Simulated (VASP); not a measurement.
# Settings for Mg: stacking-fault energies

Mg, P6_3/mmc (no. 194), 10 atoms in the cell. PBE, tilted supercell; PAW potentials Mg (PBE set). VASP 6.6.1.

Wanted: fault energies within 12 mJ/m².

Slip plane: (0001); Slip vector: 1/3<10-10>.

The series start from k-point spacing (1/Å): 0.25; Cutoff (eV): 250; Smearing width (eV): 0.15; Layers: 6. Each series keeps the choices made before it, and each single choice may use up half of a tolerance. Times cover all steps of a run.

## k-point spacing (1/Å)

| k-point spacing (1/Å) | Fault energies, largest deviation (mJ/m²) | Time (s) |
|---|---|---|
| 0.45 | 34 | 82 |
| 0.25 | 33 | 125 |
| 0.16 (reference) | 0 | 182 |

Chosen: 0.16; the next looser run is off by more than half of the tolerance, so convergence isn't shown beyond this value.

## Cutoff (eV)

| Cutoff (eV) | Fault energies, largest deviation (mJ/m²) | Time (s) |
|---|---|---|
| 160 | 0 | 98 |
| 250 | 0 | 182 |
| 320 (reference) | 0 | 243 |

Chosen: 160, the loosest value from which every tighter one stays within half of the tolerance.

## Smearing width (eV)

| Smearing width (eV) | Fault energies, largest deviation (mJ/m²) | Time (s) |
|---|---|---|
| 0.4 | 6 | 99 |
| 0.15 | 2 | 98 |
| 0.05 (reference) | 0 | 96 |

Chosen: 0.15.

## Layers

| Layers | Fault energies, largest deviation (mJ/m²) | Time (s) |
|---|---|---|
| 4 | 5 | 64 |
| 6 | 12 | 98 |
| 10 (reference) | 0 | 249 |

Chosen: 10; the next looser run is off by more than half of the tolerance, so convergence isn't shown beyond this value.

## All choices together

| Input | Fault energies, largest deviation (mJ/m²) | Time (s) |
|---|---|---|
| unrelaxed, coarse mesh (naive) | 385 | 22 |
| chosen settings | 3 | 249 |
| reference settings throughout | 0 | 593 |

The chosen settings stay within the tolerance of the reference run, but the reference itself isn't shown to be converged in: k-point spacing (1/Å), Layers.

Values of the reference run: Fault energies: 0, 49.39, 96.14, 69.09, 28.08 mJ/m².

## The input

INCAR.step1:
```
PREC     = Accurate       # precision mode
ENCUT    = 300            # plane-wave cutoff, eV
EDIFF    = 1E-7           # SCF threshold, eV
ISMEAR   = 1              # smearing method
SIGMA    = 0.15           # smearing width, eV
ALGO     = Normal         # electronic algorithm
LREAL    = False          # projectors in reciprocal space
LASPH    = True           # aspherical terms in the spheres
NELM     = 100            # most SCF steps
LWAVE    = False          # write WAVECAR
LCHARG   = False          # write CHGCAR
IBRION   = 2              # ionic algorithm
NSW      = 30             # ionic steps
ISIF     = 3              # what is computed and relaxed
EDIFFG   = -0.005         # ionic threshold
KPAR     = 4             
```

INCAR.step2, as INCAR.step1 but for:
```
- ENCUT = 300
- EDIFF = 1E-7
- IBRION = 2
- NSW = 30
- ISIF = 3
- EDIFFG = -0.005
+ ENCUT = 160
+ EDIFF = 1E-6
+ NCORE = 1
```

INCAR.step3, as INCAR.step2 but for:
```
+ IBRION = 2
+ NSW = 20
+ EDIFFG = -0.02
```

KPOINTS.step1:
```
k-points
0
Gamma
  12 12 7
```

KPOINTS.step2:
```
Automatic mesh
0
Gamma
  15 15 2
  0 0 0
```

POSCAR.step1:
```
Mg
1.0
    3.2093000000      0.0000000000      0.0000000000
   -1.6046500000      2.7793353300      0.0000000000
    0.0000000000      0.0000000000      5.2103000000
Mg
2
Direct
    0.6666666700      0.3333333300      0.7500000000
    0.3333333300      0.6666666700      0.2500000000
```

POSCAR.step2:
```
Mg
1.0
    3.2084229711      0.0000000000      0.0000000000
   -1.6042114855      2.7785758007      0.0000000000
    0.0000000000      0.0000000000     25.6098335541
Mg
10
Direct
    0.3333333300      0.6666666700      0.0500000000
    0.6666666700      0.3333333300      0.1500000000
    0.3333333300      0.6666666700      0.2500000000
    0.6666666700      0.3333333300      0.3500000000
    0.3333333300      0.6666666700      0.4500000000
    0.6666666700      0.3333333300      0.5500000000
    0.3333333300      0.6666666700      0.6500000000
    0.6666666700      0.3333333300      0.7500000000
    0.3333333300      0.6666666700      0.8500000000
    0.6666666700      0.3333333300      0.9500000000
```

POSCAR.step3:
```
Mg
1.0
    3.2084229711      0.0000000000      0.0000000000
   -1.6042114855      2.7785758007      0.0000000000
    0.0000000000     -0.4630959668     25.6098335541
Mg
10
Selective dynamics
Direct
    0.3374999970      0.6750000030      0.0500000000  F F T
    0.6791666700      0.3583333300      0.1500000000  F F T
    0.3541666630      0.7083333370      0.2500000000  F F T
    0.6958333370      0.3916666630      0.3500000000  F F T
    0.3708333300      0.7416666700      0.4500000000  F F T
    0.7125000030      0.4249999970      0.5500000000  F F T
    0.3874999970      0.7750000030      0.6500000000  F F T
    0.7291666700      0.4583333300      0.7500000000  F F T
    0.4041666630      0.8083333370      0.8500000000  F F T
    0.7458333370      0.4916666630      0.9500000000  F F T
```

POSCAR.step4:
```
Mg
1.0
    3.2084229711      0.0000000000      0.0000000000
   -1.6042114855      2.7785758007      0.0000000000
    0.0000000000     -0.9261919336     25.6098335541
Mg
10
Selective dynamics
Direct
    0.3416666630      0.6833333370      0.0500000000  F F T
    0.6916666700      0.3833333300      0.1500000000  F F T
    0.3749999970      0.7500000030      0.2500000000  F F T
    0.7250000030      0.4499999970      0.3500000000  F F T
    0.4083333300      0.8166666700      0.4500000000  F F T
    0.7583333370      0.5166666630      0.5500000000  F F T
    0.4416666630      0.8833333370      0.6500000000  F F T
    0.7916666700      0.5833333300      0.7500000000  F F T
    0.4749999970      0.9500000030      0.8500000000  F F T
    0.8250000030      0.6499999970      0.9500000000  F F T
```

POSCAR.step5:
```
Mg
1.0
    3.2084229711      0.0000000000      0.0000000000
   -1.6042114855      2.7785758007      0.0000000000
    0.0000000000     -1.3892879003     25.6098335541
Mg
10
Selective dynamics
Direct
    0.3458333300      0.6916666700      0.0500000000  F F T
    0.7041666700      0.4083333300      0.1500000000  F F T
    0.3958333300      0.7916666700      0.2500000000  F F T
    0.7541666700      0.5083333300      0.3500000000  F F T
    0.4458333300      0.8916666700      0.4500000000  F F T
    0.8041666700      0.6083333300      0.5500000000  F F T
    0.4958333300      0.9916666700      0.6500000000  F F T
    0.8541666700      0.7083333300      0.7500000000  F F T
    0.5458333300      0.0916666700      0.8500000000  F F T
    0.9041666700      0.8083333300      0.9500000000  F F T
```

POSCAR.step6:
```
Mg
1.0
    3.2084229711      0.0000000000      0.0000000000
   -1.6042114855      2.7785758007      0.0000000000
    0.0000000000     -1.8523838671     25.6098335541
Mg
10
Selective dynamics
Direct
    0.3499999970      0.7000000030      0.0500000000  F F T
    0.7166666700      0.4333333300      0.1500000000  F F T
    0.4166666630      0.8333333370      0.2500000000  F F T
    0.7833333370      0.5666666630      0.3500000000  F F T
    0.4833333300      0.9666666700      0.4500000000  F F T
    0.8500000030      0.6999999970      0.5500000000  F F T
    0.5499999970      0.1000000030      0.6500000000  F F T
    0.9166666700      0.8333333300      0.7500000000  F F T
    0.6166666630      0.2333333370      0.8500000000  F F T
    0.9833333370      0.9666666630      0.9500000000  F F T
```

Commands (each step's output is kept before the next begins):
```
cat potpaw_PBE.64/Mg/POTCAR > POTCAR
cp INCAR.step1 INCAR
cp KPOINTS.step1 KPOINTS
cp POSCAR.step1 POSCAR
mpirun -np 4 vasp_std > vasp.out
rm WAVECAR CHG
cp INCAR.step2 INCAR
cp KPOINTS.step2 KPOINTS
cp POSCAR.step2 POSCAR
mpirun -np 4 vasp_std > vasp.out
rm WAVECAR CHG
cp INCAR.step3 INCAR
cp POSCAR.step3 POSCAR
mpirun -np 4 vasp_std > vasp.out
rm WAVECAR CHG
cp POSCAR.step4 POSCAR
mpirun -np 4 vasp_std > vasp.out
rm WAVECAR CHG
cp POSCAR.step5 POSCAR
mpirun -np 4 vasp_std > vasp.out
rm WAVECAR CHG
cp POSCAR.step6 POSCAR
mpirun -np 4 vasp_std > vasp.out
```

The chosen input took VASP 6.6.1 249 s on 4 cores (Intel Xeon Platinum 8124M @ 3.00GHz (Skylake/Cascade Lake)), a shared host.

## An input that fails: tetrahedra on too few k points

VASP's message: IBZKPT: tetrahedron method fails for NKPT<4. NKPT = 1.

Changes against the starting input:
```
(step 2)
- ISMEAR = 1
+ ISMEAR = -5
(KPOINTS.step2)
-  10 10 2
+  1 1 1
```
